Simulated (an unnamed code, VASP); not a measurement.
**CoTe2 (Mattagamite): VASP beside the unnamed code**

Aim: how closely do two programs agree when they are given the same cell, functional and k mesh? The cell is taken from a series of runs on this material, whose earlier steps may have relaxed, scaled, displaced or heated it; both programs get it as it stands.

Calculated with the unnamed code; plane waves, with VASP 6.6.1 beside it; PBEsol with D3(BJ).

**1. The structure**

It takes space group Pnnm (No. 58, orthorhombic). The conventional cell has a = 5.192 Å, b = 6.120 Å, c = 3.816 Å, α = 90.00°, β = 90.00°, γ = 90.00°. Nearest to Co lie 6 Te at 2.50 to 2.52 Å. Te has 3 Co at 2.50 to 2.52 Å and 1 Te at 2.93 Å nearest. Farther neighbours and most contacts between anions are not listed.

Structure file:

```
Co Te
1.0
     5.19229    0.00000    0.00000
     0.00000    6.11953    0.00000
     0.00000    0.00000    3.81579
Co Te
2 4
Direct
  0.00000 0.00000 0.00000
  0.50000 0.50000 0.50000
  0.22900 0.35994 0.00000
  0.27100 0.85994 0.50000
  0.77100 0.64006 0.00000
  0.72900 0.14006 0.50000
```

**2. VASP: zone-centre phonons, PBEsol with D3(BJ)**

Second derivatives magnify differences that forces hide, and they need a tight electronic threshold.

Lines of VASP's logs that name or quote its potential files are left out.

Input file INCAR:

```
SYSTEM = CoTe2
PREC = Accurate
ENCUT = 600
EDIFF = 1E-08
NELM = 120
ISMEAR = 1
SIGMA = 0.15
LREAL = .FALSE.
ALGO = Normal
GGA = PS
IVDW = 12
NBANDS = 27
LASPH = .TRUE.
LORBIT = 11
LWAVE = .FALSE.
LCHARG = .FALSE.
ISIF = 2
IBRION = 6
NFREE = 2
POTIM = 0.015
NSW = 1
GGA_COMPAT = .FALSE.
KPAR = 2
```

Input file POSCAR:

```
CoTe2
1.0
    5.1922943237      0.0000000000      0.0000000000
    0.0000000000      6.1195256084      0.0000000000
    0.0000000000      0.0000000000      3.8157861250
Co Te
2 4
Direct
    0.0000000000      0.0000000000      0.0000000000
    0.5000000000      0.5000000000      0.5000000000
    0.2289989383      0.3599411585      0.0000000000
    0.2710010617      0.8599411585      0.5000000000
    0.7710010617      0.6400588415      0.0000000000
    0.7289989383      0.1400588415      0.5000000000
```

Input file KPOINTS:

```
Automatic mesh
0
Gamma
6 6 8
0 0 0
```

The projector-augmented-wave data sets are Co and Te (PBE family, release 64).

The run is started by

```console
> mpirun -np 2 vasp_std
```

Numbers of over 12 decimals in the logs are rounded to 6 here.

Output:

```text
[banner, memory and clock lines left out]
running    2 mpi-ranks, on    1 nodes
 distrk:  each k-point on    1 cores,    2 groups
 distr:  one band on    1 cores,    1 groups

 POSCAR found type information on POSCAR CoTe
 POSCAR found :  2 types and       6 ions
|                                                                             |
|               ----> ADVICE to this user running VASP <----                  |
|                                                                             |
|     You enforced a specific xc type in the INCAR file but a different       |
|     [... a line on the potential file left out ...]
|     I HOPE YOU KNOW WHAT YOU ARE DOING!                                     |
|                                                                             |

 LDA part: xc-table for (Slater+PW92), standard interpolation
 POSCAR, INCAR and KPOINTS ok, starting setup
 FFT: planning ... GRIDC
 FFT: planning ... GRID_SOFT
 FFT: planning ... GRID
 WAVECAR not read
 entering main loop
       N       E                     dE             d eps       ncg     rms          rms(c)
DAV:   1     0.302155435215E+03    0.30216E+03   -0.18436E+04  4320   0.163E+03
DAV:   2    -0.247071693559E+01   -0.30463E+03   -0.29663E+03  4358   0.340E+02
DAV:   3    -0.312490751651E+02   -0.28778E+02   -0.27685E+02  5525   0.114E+02
DAV:   4    -0.325091146837E+02   -0.12600E+01   -0.12452E+01  5153   0.229E+01
DAV:   5    -0.325502993644E+02   -0.41185E-01   -0.41150E-01  5801   0.452E+00    0.202E+01
DAV:   6    -0.374825384131E+02   -0.49322E+01   -0.37800E+01  5036   0.931E+01    0.233E+01
DAV:   7    -0.309664118017E+02    0.65161E+01   -0.21023E+01  5094   0.903E+01    0.818E+00
DAV:   8    -0.310845870658E+02   -0.11818E+00   -0.30229E+00  4576   0.816E+00    0.469E+00
DAV:   9    -0.309672673746E+02    0.11732E+00   -0.45272E-01  5155   0.997E+00    0.232E+00
DAV:  10    -0.309697672753E+02   -0.24999E-02   -0.20792E-02  4792   0.121E+00    0.184E+00
DAV:  11    -0.309660532049E+02    0.37141E-02   -0.51710E-03  6307   0.627E-01    0.974E-01
DAV:  12    -0.309654417899E+02    0.61142E-03   -0.26525E-03  6449   0.440E-01    0.177E-01
DAV:  13    -0.309654459325E+02   -0.41426E-05   -0.16333E-04  5384   0.124E-01    0.154E-01
DAV:  14    -0.309654118698E+02    0.34063E-04   -0.46194E-05  6546   0.834E-02    0.910E-02
DAV:  15    -0.309654054241E+02    0.64457E-05   -0.37805E-05  5027   0.372E-02    0.219E-02
DAV:  16    -0.309654049609E+02    0.46323E-06   -0.32906E-06  5934   0.176E-02    0.792E-03
DAV:  17    -0.309654048770E+02    0.83893E-07   -0.20852E-07  5154   0.360E-03    0.762E-03
DAV:  18    -0.309654047159E+02    0.16109E-06   -0.23387E-07  6393   0.514E-03    0.279E-03
DAV:  19    -0.309654047922E+02   -0.76264E-07   -0.72063E-08  4785   0.326E-03    0.254E-03
DAV:  20    -0.309654048336E+02   -0.41414E-07   -0.95605E-09  2571   0.971E-04    0.192E-03
DAV:  21    -0.309654048610E+02   -0.27452E-07   -0.20790E-09  2319   0.347E-04    0.131E-03
DAV:  22    -0.309654048712E+02   -0.10168E-07   -0.74811E-10  2301   0.206E-04    0.708E-04
DAV:  23    -0.309654048750E+02   -0.37853E-08   -0.57374E-10  2274   0.292E-04
   1 F= -.33934400E+02 E0= -.33931647E+02  d E =-.825892E-02
[... from here on, the cycles between the ionic steps are left out ...]
   2 F= -.33933484E+02 E0= -.33930735E+02  d E =-.824653E-02
   6 F= -.33933277E+02 E0= -.33930526E+02  d E =-.825321E-02
   7 F= -.33933277E+02 E0= -.33930526E+02  d E =-.825325E-02
   8 F= -.33933398E+02 E0= -.33930678E+02  d E =-.815884E-02
   9 F= -.33933264E+02 E0= -.33930484E+02  d E =-.833984E-02
  10 F= -.33933158E+02 E0= -.33930445E+02  d E =-.813904E-02
  11 F= -.33933323E+02 E0= -.33930538E+02  d E =-.835498E-02
  12 F= -.33933569E+02 E0= -.33930819E+02  d E =-.824959E-02
 Finite differences progress:
  Degree of freedom:   6/  6
  Displacement:        1/  2
  Total:              11/ 12
 bond charge predicted
       N       E                     dE             d eps       ncg     rms          rms(c)
DAV:   1    -0.309635279760E+02    0.10452E-02   -0.30647E-01  8052   0.243E+00    0.136E-01
DAV:   2    -0.309645678369E+02   -0.10399E-02   -0.11833E-02  9480   0.736E-01    0.600E-02
DAV:   3    -0.309645754217E+02   -0.75848E-05   -0.23230E-04  9921   0.109E-01    0.351E-02
DAV:   4    -0.309645772580E+02   -0.18363E-05   -0.33327E-05 11793   0.729E-02    0.231E-02
DAV:   5    -0.309645757348E+02    0.15232E-05   -0.42445E-05 10027   0.102E-01    0.202E-02
DAV:   6    -0.309645804654E+02   -0.47306E-05   -0.59764E-05 11506   0.117E-01    0.324E-02
DAV:   7    -0.309645732670E+02    0.71984E-05   -0.30030E-05 10902   0.845E-02    0.453E-03
DAV:   8    -0.309645732078E+02    0.59177E-07   -0.88936E-07  9479   0.662E-03    0.244E-03
DAV:   9    -0.309645732021E+02    0.57471E-08   -0.30030E-08  6684   0.208E-03
  13 F= -.33933569E+02 E0= -.33930819E+02  d E =-.824967E-02
 Finite differences progress:
  Degree of freedom:   6/  6
  Displacement:        2/  2
  Total:              12/ 12
```

Hardware: 2 MPI ranks of Intel Xeon Platinum 8559C (Emerald Rapids), shared host.

From OUTCAR (step 2):

```text
ion  position               nearest neighbor table
   1  0.000  0.000  0.000-   3 2.50   5 2.50   4 2.52   6 2.52   4 2.52   6 2.52
   2  0.500  0.500  0.500-   4 2.50   6 2.50   5 2.52   3 2.52   3 2.52   5 2.52
   3  0.229  0.360  0.000-   1 2.50   2 2.52   2 2.52   5 2.93   5 3.30   6 3.49   6 3.49   6 3.49
                             6 3.49   4 3.61   4 3.61   4 3.61   4 3.61
   4  0.271  0.860  0.500-   2 2.50   1 2.52   1 2.52   6 2.93   6 3.30   5 3.49   5 3.49   5 3.49
                             5 3.49   3 3.61   3 3.61   3 3.61   3 3.61
   5  0.771  0.640  0.000-   1 2.50   2 2.52   2 2.52   3 2.93   3 3.30   4 3.49   4 3.49   4 3.49
                             4 3.49   6 3.61   6 3.61   6 3.61   6 3.61
   6  0.729  0.140  0.500-   2 2.50   1 2.52   1 2.52   4 2.93   4 3.30   3 3.49   3 3.49   3 3.49
                             3 3.49   5 3.61   5 3.61   5 3.61   5 3.61

  LATTYP: Found a simple orthorhombic cell.
 ALAT       =     3.8157861250
 B/A-ratio  =     1.3607403962
 C/A-ratio  =     1.6037391531

 Subroutine GETGRP returns: Found  8 space group operations
 (whereof  4 operations were pure point group operations)

The static configuration has the point symmetry C_2h.
 The point group associated with its full space group is D_2h.

 Found     80 irreducible k-points:

   k-points           NKPTS =     80   k-points in BZ     NKDIM =     80   number of bands    NBANDS=     27

   dimension x,y,z NGX =    42 NGY =   50 NGZ =   30
   dimension x,y,z NGXF=    84 NGYF=  100 NGZF=   60

   ENCUT  =  600.0 eV  44.10 Ry    6.64 a.u.  10.37 12.22  7.62*2*pi/ulx,y,z

   NELECT =      42.0000    total number of electrons

 k-points in reciprocal lattice and weights: Automatic mesh
   0.00000000  0.00000000  0.00000000       0.003
   0.16666667  0.00000000  0.00000000       0.007
   0.33333333  0.00000000  0.00000000       0.007
   0.50000000  0.00000000  0.00000000       0.003
   0.00000000  0.16666667  0.00000000       0.007
   0.16666667  0.16666667  0.00000000       0.014
   0.33333333  0.16666667  0.00000000       0.014
   0.50000000  0.16666667  0.00000000       0.007
   0.00000000  0.33333333  0.00000000       0.007
[...]
-----------------------------------------------------------------------------------
    total drift:                               -0.000004     -0.000000      0.000066

  FREE ENERGIE OF THE ION-ELECTRON SYSTEM (eV)
  ---------------------------------------------------
  free  energy   TOTEN  =       -33.9335690441 eV

  energy  without entropy=      -33.9253193786  energy(sigma->0) =      -33.93081916

 Eigenvectors and eigenvalues of the dynamical matrix
 ----------------------------------------------------

   1 f  =    7.450132 THz    46.810560 2PiTHz  248.509653 cm-1    30.811256 meV
             X         Y         Z           dx          dy          dz
      0.000000  0.000000  0.000000    -0.004640   -0.616740   -0.000000
      2.596147  3.059763  1.907893     0.004640   -0.616740   -0.000000
      1.189030  2.202669  0.000000     0.126206    0.209468    0.000000
      1.407117  5.262432  1.907893    -0.126206    0.209468    0.000000
      4.003264  3.916856  0.000000     0.126206    0.209468    0.000000
      3.785177  0.857094  1.907893    -0.126206    0.209468    0.000000

   2 f  =    7.417236 THz    46.603866 2PiTHz  247.412348 cm-1    30.675208 meV
             X         Y         Z           dx          dy          dz
      0.000000  0.000000  0.000000    -0.000000   -0.000000    0.637393
      2.596147  3.059763  1.907893     0.000000   -0.000000    0.637393
      1.189030  2.202669  0.000000     0.000000    0.000000   -0.216484
      1.407117  5.262432  1.907893    -0.000000    0.000000   -0.216484
      4.003264  3.916856  0.000000     0.000000    0.000000   -0.216484
      3.785177  0.857094  1.907893    -0.000000    0.000000   -0.216484

   3 f  =    6.964493 THz    43.759197 2PiTHz  232.310465 cm-1    28.802814 meV
             X         Y         Z           dx          dy          dz
      0.000000  0.000000  0.000000    -0.000000    0.000000    0.609409
      2.596147  3.059763  1.907893    -0.000000    0.000000   -0.609409
      1.189030  2.202669  0.000000    -0.000000   -0.000000    0.253595
      1.407117  5.262432  1.907893    -0.000000   -0.000000   -0.253595
      4.003264  3.916856  0.000000     0.000000    0.000000    0.253595
      3.785177  0.857094  1.907893     0.000000   -0.000000   -0.253595

   4 f  =    6.575346 THz    41.314120 2PiTHz  219.329947 cm-1    27.193435 meV
             X         Y         Z           dx          dy          dz
      0.000000  0.000000  0.000000     0.501130    0.290770    0.000000
      2.596147  3.059763  1.907893     0.501130   -0.290770   -0.000000
      1.189030  2.202669  0.000000    -0.170245   -0.230602   -0.000000
      1.407117  5.262432  1.907893    -0.170245    0.230602    0.000000
      4.003264  3.916856  0.000000    -0.170245   -0.230602    0.000000
      3.785177  0.857094  1.907893    -0.170245    0.230602    0.000000

   5 f  =    6.158152 THz    38.692807 2PiTHz  205.413824 cm-1    25.468057 meV
             X         Y         Z           dx          dy          dz
      0.000000  0.000000  0.000000    -0.319323    0.608891    0.000000
      2.596147  3.059763  1.907893    -0.319323   -0.608891   -0.000000
      1.189030  2.202669  0.000000     0.108517   -0.043200   -0.000000
      1.407117  5.262432  1.907893     0.108517    0.043200   -0.000000
      4.003264  3.916856  0.000000     0.108517   -0.043200    0.000000
      3.785177  0.857094  1.907893     0.108517    0.043200    0.000000

   6 f  =    6.143869 THz    38.603065 2PiTHz  204.937400 cm-1    25.408988 meV
             X         Y         Z           dx          dy          dz
      0.000000  0.000000  0.000000    -0.689249   -0.031955   -0.000000
      2.596147  3.059763  1.907893     0.689249   -0.031955    0.000000
      1.189030  2.202669  0.000000    -0.108807    0.010880   -0.000000
      1.407117  5.262432  1.907893     0.108807    0.010880   -0.000000
      4.003264  3.916856  0.000000    -0.108807    0.010880    0.000000
      3.785177  0.857094  1.907893     0.108807    0.010880    0.000000

   7 f  =    5.786599 THz    36.358272 2PiTHz  193.020156 cm-1    23.931438 meV
             X         Y         Z           dx          dy          dz
      0.000000  0.000000  0.000000    -0.000000    0.000000   -0.000000
      2.596147  3.059763  1.907893     0.000000   -0.000000    0.000000
      1.189030  2.202669  0.000000    -0.384484   -0.319643    0.000000
      1.407117  5.262432  1.907893    -0.384484    0.319643   -0.000000
      4.003264  3.916856  0.000000     0.384484    0.319643   -0.000000
      3.785177  0.857094  1.907893     0.384484   -0.319643   -0.000000

   8 f  =    4.945584 THz    31.074023 2PiTHz  164.966935 cm-1    20.453284 meV
             X         Y         Z           dx          dy          dz
      0.000000  0.000000  0.000000     0.000000   -0.000000    0.000000
      2.596147  3.059763  1.907893    -0.000000   -0.000000   -0.000000
      1.189030  2.202669  0.000000    -0.319643    0.384484   -0.000000
      1.407117  5.262432  1.907893    -0.319643   -0.384484    0.000000
      4.003264  3.916856  0.000000     0.319643   -0.384484   -0.000000
      3.785177  0.857094  1.907893     0.319643    0.384484   -0.000000

   9 f  =    4.754847 THz    29.875582 2PiTHz  158.604611 cm-1    19.664457 meV
             X         Y         Z           dx          dy          dz
      0.000000  0.000000  0.000000     0.000000    0.000000    0.000000
      2.596147  3.059763  1.907893    -0.000000    0.000000    0.000000
      1.189030  2.202669  0.000000     0.425349    0.262827   -0.000000
      1.407117  5.262432  1.907893    -0.425349    0.262827    0.000000
      4.003264  3.916856  0.000000    -0.425349   -0.262827    0.000000
      3.785177  0.857094  1.907893     0.425349   -0.262827   -0.000000

  10 f  =    4.135654 THz    25.985083 2PiTHz  137.950580 cm-1    17.103684 meV
             X         Y         Z           dx          dy          dz
      0.000000  0.000000  0.000000    -0.000000   -0.000000   -0.000000
      2.596147  3.059763  1.907893    -0.000000    0.000000    0.000000
      1.189030  2.202669  0.000000     0.262827   -0.425349   -0.000000
      1.407117  5.262432  1.907893    -0.262827   -0.425349   -0.000000
      4.003264  3.916856  0.000000    -0.262827    0.425349    0.000000
      3.785177  0.857094  1.907893     0.262827    0.425349    0.000000

  11 f  =    4.061061 THz    25.516396 2PiTHz  135.462400 cm-1    16.795189 meV
             X         Y         Z           dx          dy          dz
      0.000000  0.000000  0.000000    -0.230499   -0.211434    0.000000
      2.596147  3.059763  1.907893    -0.230499    0.211434   -0.000000
      1.189030  2.202669  0.000000     0.078271   -0.441539   -0.000000
      1.407117  5.262432  1.907893     0.078271    0.441539    0.000000
      4.003264  3.916856  0.000000     0.078271   -0.441539   -0.000000
      3.785177  0.857094  1.907893     0.078271    0.441539   -0.000000

  12 f  =    3.733599 THz    23.458895 2PiTHz  124.539460 cm-1    15.440918 meV
             X         Y         Z           dx          dy          dz
      0.000000  0.000000  0.000000     0.000000   -0.000000   -0.000000
      2.596147  3.059763  1.907893    -0.000000    0.000000    0.000000
      1.189030  2.202669  0.000000    -0.000000   -0.000000   -0.500000
      1.407117  5.262432  1.907893     0.000000    0.000000   -0.500000
      4.003264  3.916856  0.000000    -0.000000   -0.000000    0.500000
      3.785177  0.857094  1.907893     0.000000    0.000000    0.500000

  13 f  =    3.722692 THz    23.390365 2PiTHz  124.175646 cm-1    15.395811 meV
             X         Y         Z           dx          dy          dz
      0.000000  0.000000  0.000000    -0.000000    0.000000    0.000000
      2.596147  3.059763  1.907893     0.000000    0.000000    0.000000
      1.189030  2.202669  0.000000     0.000000   -0.000000    0.500000
      1.407117  5.262432  1.907893    -0.000000    0.000000   -0.500000
      4.003264  3.916856  0.000000     0.000000   -0.000000   -0.500000
      3.785177  0.857094  1.907893    -0.000000    0.000000    0.500000
    [... 42 further lines ...]
      1.407117  5.262432  1.907893     0.000106    0.450718   -0.000000
      4.003264  3.916856  0.000000    -0.000106    0.450718   -0.000000
      3.785177  0.857094  1.907893     0.000106    0.450718   -0.000000

 ELASTIC MODULI CONTR FROM IONIC RELAXATION (kBar)
 Direction    XX          YY          ZZ          XY          YZ          ZX
 --------------------------------------------------------------------------------
 XX         -99.2006     51.7461    -18.2945     -0.0000     -0.0000     -0.0000
 YY          51.7461    -52.7599     67.3813      0.0000      0.0000     -0.0000
 ZZ         -18.2945     67.3813   -133.1989     -0.0000      0.0000      0.0000
 XY          -0.0000      0.0000     -0.0000    -62.4194     -0.0000      0.0000
 YZ          -0.0000      0.0000      0.0000     -0.0000    -72.0910     -0.0000
 ZX          -0.0000     -0.0000      0.0000      0.0000     -0.0000   -276.0778
 --------------------------------------------------------------------------------

 total charge
# of ion       s       p       d       tot
------------------------------------------
    1        0.414   0.523   7.523   8.460
    2        0.414   0.523   7.523   8.460
    3        1.393   1.901   0.093   3.387
    4        1.393   1.901   0.093   3.387
    5        1.393   1.901   0.093   3.387
    6        1.393   1.901   0.093   3.387
--------------------------------------------------
tot          6.400   8.651  15.418  30.469
```

This run has no spin polarisation, so a moment on Co, if there is one, isn't seen.

Levels, forces or a CONTCAR printed for this step are those of its last displaced cell, not of the structure at rest.

(Part 1 of 2 ends here.)

[Lines on the potential files, build, host, timing and source positions are cut from VASP's logs without a mark.]

[Logs are printed without paths, hosts, clocks, repeated set-up lines and the standing remarks that a program may print on its own settings, such as how far it seeks lower states.]

[Hosts, paths, dates, database ids (printed as entryN), source tags and the programs' standing remarks are cut or masked in the printed files.]

[VASP runs that did not converge can be left out without a line of their own.]
